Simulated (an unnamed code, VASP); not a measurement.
# Cross-check of CsCdF3 (Pm-3m) between VASP and the unnamed code, part 2 of 2

Wanted: the spread between two codes on one cell, functional and k mesh. The cell is taken from a series of runs on this material, whose earlier steps may have relaxed, scaled, displaced or heated it; both programs get it as it stands.

VASP 6.6.1 and the unnamed code.

So far: The starting structure; the unnamed code: relaxation of cell and atoms, PBE; VASP: relaxation of cell and atoms, PBE.

### Step 3. VASP: relaxation of cell and atoms, PBE (continued)

Level of this step: VASP Kohn-Sham DFT of a periodic cell, PBE, VASP PAW PBE potentials, recommended; plane waves and PAW (Cs_sv, Cd, F) (VASP).

Numbers of over 12 decimals in the logs are rounded to 6 here.

From OUTCAR (step 3):

```text
 ion  position               nearest neighbor table
   1  0.000  0.000  0.000-
   2  0.500  0.500  0.500-   3 2.24   4 2.24   5 2.24   5 2.24   4 2.24   3 2.24
   3  0.000  0.500  0.500-   2 2.24   2 2.24
   4  0.500  0.000  0.500-   2 2.24   2 2.24
   5  0.500  0.500  0.000-   2 2.24   2 2.24

----------------------------------------------------------------------------------------

  volume of cell :      90.3261

  direct lattice vectors                    reciprocal lattice vectors
     4.486810700  0.000000000  0.000000000     0.222875460  0.000000000  0.000000000
     0.000000000  4.486810700  0.000000000     0.000000000  0.222875460  0.000000000
     0.000000000  0.000000000  4.486810700     0.000000000  0.000000000  0.222875460

 Following reciprocal coordinates:
            Coordinates               Weight
  0.000000  0.000000  0.000000      1.000000
  0.166667  0.000000  0.000000      6.000000
  0.333333  0.000000  0.000000      6.000000
  0.500000  0.000000  0.000000      3.000000
  0.166667  0.166667  0.000000     12.000000
  0.333333  0.166667  0.000000     24.000000
  0.500000  0.166667  0.000000     12.000000
  0.333333  0.333333  0.000000     12.000000
  0.500000  0.333333  0.000000     12.000000
  0.500000  0.500000  0.000000      3.000000
  0.166667  0.166667  0.166667      8.000000
  0.333333  0.166667  0.166667     24.000000
  0.500000  0.166667  0.166667     12.000000
  0.333333  0.333333  0.166667     24.000000
  0.500000  0.333333  0.166667     24.000000
  0.500000  0.500000  0.166667      6.000000
  0.333333  0.333333  0.333333      8.000000
  0.500000  0.333333  0.333333     12.000000
  0.500000  0.500000  0.333333      6.000000
  0.500000  0.500000  0.500000      1.000000
[...]
23       6.9921      0.00000
     24       7.2181      0.00000
     25       7.9648      0.00000

 k-point    13 :       0.5000    0.1667    0.1667
  band No.  band energies     occupation
      1     -21.5341      2.00000
      2     -21.4423      2.00000
      3     -21.4107      2.00000
      4     -19.4628      2.00000
      5      -7.2694      2.00000
      6      -6.8787      2.00000
      7      -6.6719      2.00000
      8      -6.6342      2.00000
      9      -6.5956      2.00000
     10      -6.3794      2.00000
     11      -6.2720      2.00000
     12      -6.0791      2.00000
     13      -4.6767      2.00000
     14      -3.3209      2.00000
     15      -2.9357      2.00000
     16      -2.6957      2.00000
     17      -2.6564      2.00000
     18      -2.5212      2.00000
     19      -2.4713      2.00000
     20      -2.3873      2.00000
     21      -2.2283      2.00000
     22       4.3849      0.00000
     23       6.5714      0.00000
     24       7.5482      0.00000
     25       7.5868      0.00000

 k-point    14 :       0.3333    0.3333    0.1667
  band No.  band energies     occupation
      1     -21.5256      2.00000
      2     -21.4236      2.00000
      3     -21.4190      2.00000
      4     -19.4615      2.00000
      5      -7.1947      2.00000
      6      -6.9282      2.00000
      7      -6.8538      2.00000
      8      -6.8256      2.00000
      9      -6.6182      2.00000
     10      -6.3632      2.00000
     11      -6.3195      2.00000
     12      -6.1260      2.00000
     13      -4.8943      2.00000
     14      -3.0106      2.00000
     15      -2.8790      2.00000
     16      -2.6087      2.00000
     17      -2.6035      2.00000
     18      -2.5381      2.00000
     19      -2.4065      2.00000
     20      -2.4043      2.00000
     21      -1.9182      2.00000
     22       4.3553      0.00000
     23       6.9975      0.00000
     24       7.3876      0.00000
     25       8.0022      0.00000

 k-point    15 :       0.5000    0.3333    0.1667
  band No.  band energies     occupation
      1     -21.4955      2.00000
      2     -21.4335      2.00000
      3     -21.4189      2.00000
      4     -19.4636      2.00000
      5      -7.3308      2.00000
      6      -6.9462      2.00000
      7      -6.9283      2.00000
      8      -6.8382      2.00000
      9      -6.6998      2.00000
     10      -6.3638      2.00000
     11      -6.3439      2.00000
     12      -6.1115      2.00000
     13      -4.9586      2.00000
     14      -2.9546      2.00000
     15      -2.8317      2.00000
     16      -2.5617      2.00000
     17      -2.5385      2.00000
     18      -2.5074      2.00000
     19      -2.4927      2.00000
     20      -2.3400      2.00000
     21      -1.7256      2.00000
     22       4.7651      0.00000
     23       6.9193      0.00000
     24       7.1563      0.00000
     25       8.0344      0.00000

------------------------ aborting loop because EDIFF is reached ----------------------------------------

  FORCE on cell =-STRESS in cart. coord.  units (eV):
  Direction    XX          YY          ZZ          XY          YZ          ZX
  --------------------------------------------------------------------------------------
  augment    70.17517    70.17517    70.17517     0.00000     0.00000     0.00000
  -------------------------------------------------------------------------------------
  Total        0.0483526      0.0483526      0.0483526      0.0000000      0.0000000     -0.0000000
  in kB        0.8181999      0.8181999      0.8181999      0.0000000      0.0000000     -0.0000000
  external PRESSURE =       0.8181999 kB  Pullay stress =       0.0000000 kB

 VOLUME and BASIS-vectors are now :
 -----------------------------------------------------------------------------
  energy-cutoff  :      600.00
  volume of cell :       94.68
      direct lattice vectors                 reciprocal lattice vectors
     4.557818607 -0.000000000  0.000000000     0.219403203  0.000000000  0.000000000
    -0.000000000  4.557818607  0.000000000     0.000000000  0.219403203  0.000000000
    -0.000000000 -0.000000000  4.557818607    -0.000000000 -0.000000000  0.219403203

 POSITION                                       TOTAL-FORCE (eV/Angst)
 -----------------------------------------------------------------------------------
      0.00000      0.00000      0.00000         0.000000      0.000000      0.000000
      2.27891      2.27891      2.27891        -0.000000     -0.000000      0.000000
     -0.00000      2.27891      2.27891        -0.000000     -0.000000      0.000000
      2.27891     -0.00000      2.27891         0.000000     -0.000000      0.000000
      2.27891      2.27891      0.00000         0.000000      0.000000      0.000000
 -----------------------------------------------------------------------------------
    total drift:                                0.000000      0.000000      0.000000

  FREE ENERGIE OF THE ION-ELECTRON SYSTEM (eV)
  ---------------------------------------------------
  free  energy   TOTEN  =       -19.2686870123 eV

  energy  without entropy=      -19.2686870123  energy(sigma->0) =      -19.26868701

 reached required accuracy - stopping structural energy minimisation

[... 5 further parts left out ...]
```

CONTCAR:

```
CsCdF3
   1.00000000000000
     4.5578186067871984   -0.0000000000000000    0.0000000000000000
    -0.0000000000000000    4.5578186067871984    0.0000000000000000
    -0.0000000000000000   -0.0000000000000000    4.5578186067871984
  Cs              Cd              F
     1     1     3
Direct
     0.0000000000000000    0.0000000000000000    0.0000000000000000
     0.5000000000000000    0.5000000000000000    0.5000000000000000
     0.0000000000000000    0.5000000000000000    0.5000000000000000
     0.5000000000000000    0.0000000000000000    0.5000000000000000
     0.5000000000000000    0.5000000000000000    0.0000000000000000
```

### Step 4. Comparison

Known differences besides the potentials themselves: the data sets hold 50 valence electrons in the unnamed code (on its default PAW (the set named soft_2) files) and 42 in VASP; the cutoff is 420 eV in the unnamed code and 600 eV in VASP; the unnamed code adds a Pulay correction to the stress that steers its cell, VASP none. Total energies have different zeros and are not compared.

Both answers:

| quantity | unnamed code | VASP | difference |
| --- | --- | --- | --- |
| volume (Å³) | 94.39 | 94.68 | -0.31 % |
| edge a after relaxation, in the typed setting (Å) | 4.553 | 4.558 | -0.10 % |

### Step 5. Summary of results

* difference in volume (relaxation of cell and atoms, PBE): -0.31 %

What this shows: The difference in volume is -0.31 % (relaxation of cell and atoms, PBE), within the 1.2 % picked in this series as the mark of a large difference, as far as the stopping tolerances let one tell. The data sets hold unlike numbers of valence electrons (50 in the unnamed code and 42 in VASP), so part of the differences may come from the potentials. Such differences can come from data sets, numerical settings and the points named under the comparisons, not from the functional's error against experiment.

What the underlying runs cost (cell relaxation, PBE, CsCdF3, 5 atoms, k-mesh 6×6×6), on shared hosts:

| program | cutoff | hardware | wall time |
| --- | --- | --- | --- |
| VASP | 600 eV | 1 MPI rank of an x86-64 processor (model not recorded) | not given |
| unnamed code | 420 eV | 1 thread of Intel Xeon 6975P-C (Granite Rapids) | 8.2 s |

[Lines on the potential files, build, host, timing and source positions are cut from VASP's logs without a mark.]

[Logs are printed without paths, hosts, clocks, repeated set-up lines and the standing remarks that a program may print on its own settings, such as how far it seeks lower states.]

[Hosts, paths, dates, database ids (printed as entryN), source tags and the programs' standing remarks are cut or masked in the printed files.]

[VASP runs that did not converge can be left out without a line of their own.]
